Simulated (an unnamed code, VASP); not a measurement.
# SnS2: VASP beside the unnamed code, part 2 of 2

Wanted: the spread between two codes on one cell, functional and k mesh. The cell is taken from a series of VASP runs on this material, whose earlier steps may have relaxed, scaled or displaced it; both programs get it as it stands.

VASP 6.6.1 and the unnamed code.

So far: Starting point; the unnamed code: zone-centre phonons, LDA; VASP: zone-centre phonons, LDA.

### 3. VASP: zone-centre phonons, LDA (continued)

Level of this step: LDA; plane waves and PAW (Sn_d, S) (VASP).

Numbers of over 12 decimals in the logs are rounded to 6 here.

Parts of OUTCAR (step 3):

```text
ion  position               nearest neighbor table
   1  0.000  0.000  0.000-   2 2.56   3 2.56   3 2.56   2 2.56   2 2.56   3 2.56
   2  0.667  0.333  0.742-   1 2.56   1 2.56   1 2.56
   3  0.333  0.667  0.258-   1 2.56   1 2.56   1 2.56

  LATTYP: Found a hexagonal cell.
 ALAT       =     3.6315740732
 C/A-ratio  =     1.5685813656

 Subroutine GETGRP returns: Found 12 space group operations
 (whereof 12 operations were pure point group operations)

The static configuration has the point symmetry D_3d.

 Found     72 irreducible k-points:

   k-points           NKPTS =     72   k-points in BZ     NKDIM =     72   number of bands    NBANDS=     19

   dimension x,y,z NGX =    28 NGY =   28 NGZ =   40
   dimension x,y,z NGXF=    56 NGYF=   56 NGZF=   80

   ENCUT  =  450.0 eV  33.07 Ry    5.75 a.u.   6.28  6.28  9.85*2*pi/ulx,y,z

   NELECT =      26.0000    total number of electrons

 k-points in reciprocal lattice and weights: Automatic mesh
   0.00000000  0.00000000  0.00000000       0.002
   0.10000000  0.00000000  0.00000000       0.010
   0.20000000  0.00000000  0.00000000       0.010
   0.30000000  0.00000000  0.00000000       0.010
   0.40000000  0.00000000  0.00000000       0.010
   0.50000000  0.00000000  0.00000000       0.005
   0.10000000  0.10000000  0.00000000       0.010
   0.20000000  0.10000000  0.00000000       0.020
   0.30000000  0.10000000  0.00000000       0.020
[...]
0.40000000  0.20000000  0.50000000       0.010
   0.30000000  0.30000000  0.50000000       0.010

 average (electrostatic) potential at core
       1-101.1221       2 -85.8825       3 -85.9245

 E-fermi :   5.4174

 k-point     1 :       0.0000    0.0000    0.0000
  band No.  band energies     occupation
    ...
      9       4.4077      2.00000
     10       4.4077      2.00000
     11       4.6576      2.00000
     12       4.6576      2.00000
     13       5.2206      2.00000
     14       6.8321      0.00000
     15       8.5223      0.00000
     16      10.4093      0.00000
     17      10.4093      0.00000
     18      14.0819      0.00000
    ...

 k-point     2 :       0.1000    0.0000    0.0000
  band No.  band energies     occupation
    ...
      9       3.3840      2.00000
     10       3.9810      2.00000
     11       4.2292      2.00000
     12       4.8767      2.00000
     13       5.2254      2.00000
     14       7.4977      0.00000
     15       9.0777      0.00000
     16      10.1191      0.00000
     17      10.6032      0.00000
     18      13.6294      0.00000
    ...

 k-point     3 :       0.2000    0.0000    0.0000
  band No.  band energies     occupation
    ...
      9       1.9638      2.00000
     10       3.2424      2.00000
     11       3.3897      2.00000
     12       4.9623      2.00000
     13       5.0878      2.00000
     14       7.8501      0.00000
     15       9.4529      0.00000
     16      10.7477      0.00000
     17      10.9496      0.00000
     18      12.4442      0.00000
    ...

  Total       -0.0923627     -0.0923627     -0.2245165      0.0000000      0.0000000     -0.0000000
  in kB       -2.2744932     -2.2744932     -5.5288705      0.0000000      0.0000000     -0.0000000
  external PRESSURE =      -3.3592857 kB  Pullay stress =       0.0000000 kB

  energy-cutoff  :      450.00
  volume of cell :       65.06
      direct lattice vectors                 reciprocal lattice vectors
     3.631574073  0.000000000  0.000000000     0.275362688  0.158980722  0.000000000
    -1.815787037  3.145035403  0.000000000     0.000000000  0.317961445  0.000000000
     0.000000000  0.000000000  5.696419419     0.000000000  0.000000000  0.175548871

 POSITION                                       TOTAL-FORCE (eV/Angst)
 -----------------------------------------------------------------------------------
      0.00000      0.00000      0.00000        -0.000000      0.000000     -0.129438
      1.81579      1.04835      4.21440        -0.000000      0.000000      0.147895
     -0.00000      2.09669      1.46702         0.000000      0.000000     -0.018456
 -----------------------------------------------------------------------------------
    total drift:                                0.000000      0.000000      0.000030

  FREE ENERGIE OF THE ION-ELECTRON SYSTEM (eV)
  ---------------------------------------------------
  free  energy   TOTEN  =       -15.0715606278 eV

  energy  without entropy=      -15.0715606278  energy(sigma->0) =      -15.07156063

 Eigenvectors and eigenvalues of the dynamical matrix
 ----------------------------------------------------

   1 f  =   10.108124 THz    63.511218 2PiTHz  337.170731 cm-1    41.803824 meV
             X         Y         Z           dx          dy          dz
      0.000000  0.000000  0.000000     0.000000    0.000000    0.592469
      1.815787  1.048345  4.229402     0.000000    0.000000   -0.569641
     -0.000000  2.096690  1.467018     0.000000   -0.000000   -0.569641

   2 f  =    9.242019 THz    58.069315 2PiTHz  308.280555 cm-1    38.221900 meV
             X         Y         Z           dx          dy          dz
      0.000000  0.000000  0.000000     0.000000    0.000000    0.000000
      1.815787  1.048345  4.229402     0.000000   -0.000000   -0.707107
     -0.000000  2.096690  1.467018     0.000000   -0.000000    0.707107

   3 f  =    6.366983 THz    40.004933 2PiTHz  212.379689 cm-1    26.331714 meV
             X         Y         Z           dx          dy          dz
      0.000000  0.000000  0.000000     0.000000   -0.000000   -0.000000
      1.815787  1.048345  4.229402    -0.707107   -0.000018    0.000000
     -0.000000  2.096690  1.467018     0.707107    0.000018    0.000000

   4 f  =    6.366983 THz    40.004933 2PiTHz  212.379689 cm-1    26.331714 meV
             X         Y         Z           dx          dy          dz
      0.000000  0.000000  0.000000     0.000000   -0.000000    0.000000
      1.815787  1.048345  4.229402    -0.000018    0.707107    0.000000
     -0.000000  2.096690  1.467018     0.000018   -0.707107    0.000000

   5 f  =    6.175000 THz    38.798671 2PiTHz  205.975836 cm-1    25.537737 meV
             X         Y         Z           dx          dy          dz
      0.000000  0.000000  0.000000     0.592457    0.000014    0.000000
      1.815787  1.048345  4.229402    -0.569647   -0.000013    0.000000
     -0.000000  2.096690  1.467018    -0.569647   -0.000013    0.000000

   6 f  =    6.175000 THz    38.798671 2PiTHz  205.975836 cm-1    25.537737 meV
             X         Y         Z           dx          dy          dz
      0.000000  0.000000  0.000000     0.000014   -0.592457   -0.000000
      1.815787  1.048345  4.229402    -0.000013    0.569647   -0.000000
     -0.000000  2.096690  1.467018    -0.000013    0.569647    0.000000

   7 f/i=    0.001645 THz     0.010338 2PiTHz    0.054882 cm-1     0.006804 meV
             X         Y         Z           dx          dy          dz
      0.000000  0.000000  0.000000    -0.796155    0.123014    0.000000
      1.815787  1.048345  4.229402    -0.414018    0.063970   -0.000000
     -0.000000  2.096690  1.467018    -0.414018    0.063970    0.000000

   8 f/i=    0.001645 THz     0.010338 2PiTHz    0.054882 cm-1     0.006804 meV
             X         Y         Z           dx          dy          dz
      0.000000  0.000000  0.000000    -0.123014   -0.796155   -0.000000
      1.815787  1.048345  4.229402    -0.063970   -0.414018    0.000000
     -0.000000  2.096690  1.467018    -0.063970   -0.414018    0.000000

   9 f/i=    0.002840 THz     0.017844 2PiTHz    0.094731 cm-1     0.011745 meV
             X         Y         Z           dx          dy          dz
      0.000000  0.000000  0.000000     0.000000    0.000000   -0.805594
      1.815787  1.048345  4.229402     0.000000   -0.000000   -0.418939
     -0.000000  2.096690  1.467018     0.000000   -0.000000   -0.418939

 ELASTIC MODULI CONTR FROM IONIC RELAXATION (kBar)
 Direction    XX          YY          ZZ          XY          YZ          ZX
 --------------------------------------------------------------------------------
 XX        -194.8980   -182.9307   -435.3805      0.0000     45.9062     -0.0000
 YY        -182.9307   -194.8980   -435.3805      0.0000    -45.9062     -0.0000
 ZZ        -435.3805   -435.3805  -1003.3973      0.0000     -0.0000     -0.0000
 XY           0.0000      0.0000      0.0000     -5.9837     -0.0000     45.9062
 YZ          45.9062    -45.9062     -0.0000     -0.0000   -352.1879      0.0000
 ZX          -0.0000     -0.0000     -0.0000     45.9062      0.0000   -352.1880
 --------------------------------------------------------------------------------

 total charge
# of ion       s       p       d       tot
------------------------------------------
    1        1.042   1.083  10.149  12.274
    2        1.367   2.319   0.000   3.687
    3        1.367   2.319   0.000   3.687
--------------------------------------------------
tot          3.776   5.722  10.149  19.648

[... 3 further parts left out ...]
```

CONTCAR:

```
SnS2
   1.00000000000000
     3.6315740731999999    0.0000000000000000    0.0000000000000000
    -1.8157870366000000    3.1450354031000001    0.0000000000000000
     0.0000000000000000    0.0000000000000000    5.6964194190999997
  Sn              S
     1     2
Direct
     0.0000000000000000    0.0000000000000000    0.0000000000000000
     0.6666666667000031    0.3333333332999971    0.7398334386291170
     0.3333333332999970    0.6666666667000030    0.2575333282999992
```

### 4. Comparison

Known differences besides the potentials themselves: the two LDA forms differ slightly; the cutoff is 420 eV in the unnamed code and 450 eV in VASP; VASP's log shows a relativistic correction to its local exchange, the unnamed code's none; VASP uses finite displacements, the unnamed code perturbation theory. Total energies have different zeros and are not compared.

Compared:

```tsv
quantity	unnamed code	VASP	difference
optical mode 1 to 2 (cm⁻¹)	206.4	206.0	+0.22 %
optical mode 3 to 4 (cm⁻¹)	212.8	212.4	+0.22 %
optical mode 5 (cm⁻¹)	307.7	308.3	-0.18 %
optical mode 6 (cm⁻¹)	336.5	337.2	-0.20 %
```

Modes are paired by rising frequency and degeneracy, not by their patterns, so a pair may still set unlike modes beside each other.

### 5. Summary of results

* r.m.s. difference of the optical zone-centre modes, each program's sorted by frequency (zone-centre phonons, LDA): 0.52 cm⁻¹

What this shows: The r.m.s. difference of the optical zone-centre modes, each program's sorted by frequency is 0.52 cm⁻¹ (zone-centre phonons, LDA). 1 further run of this series is not shown here. Such differences can come from data sets, numerical settings and the points named under the comparisons, not from the functional's error against experiment.

What the underlying runs cost (LDA, SnS2, 3 atoms, k-mesh 10×10×6), on shared hosts:

| program | run | cutoff | hardware | wall time |
| --- | --- | --- | --- | --- |
| VASP | finite displacements | 450 eV | 4 MPI ranks of AMD EPYC 7R43 (Zen 3) | not given |
| unnamed code | DFPT phonons | 420 eV | 4 threads of Arm Neoverse V1 | 23 s |

[Lines on the potential files, build, host, timing and source positions are cut from VASP's logs without a mark.]

[Logs are printed without paths, hosts, clocks, repeated set-up lines and the standing remarks that a program may print on its own settings, such as how far it seeks lower states.]

[Hosts, paths, dates, database ids (printed as entryN), source tags and the programs' standing remarks are cut or masked in the printed files.]
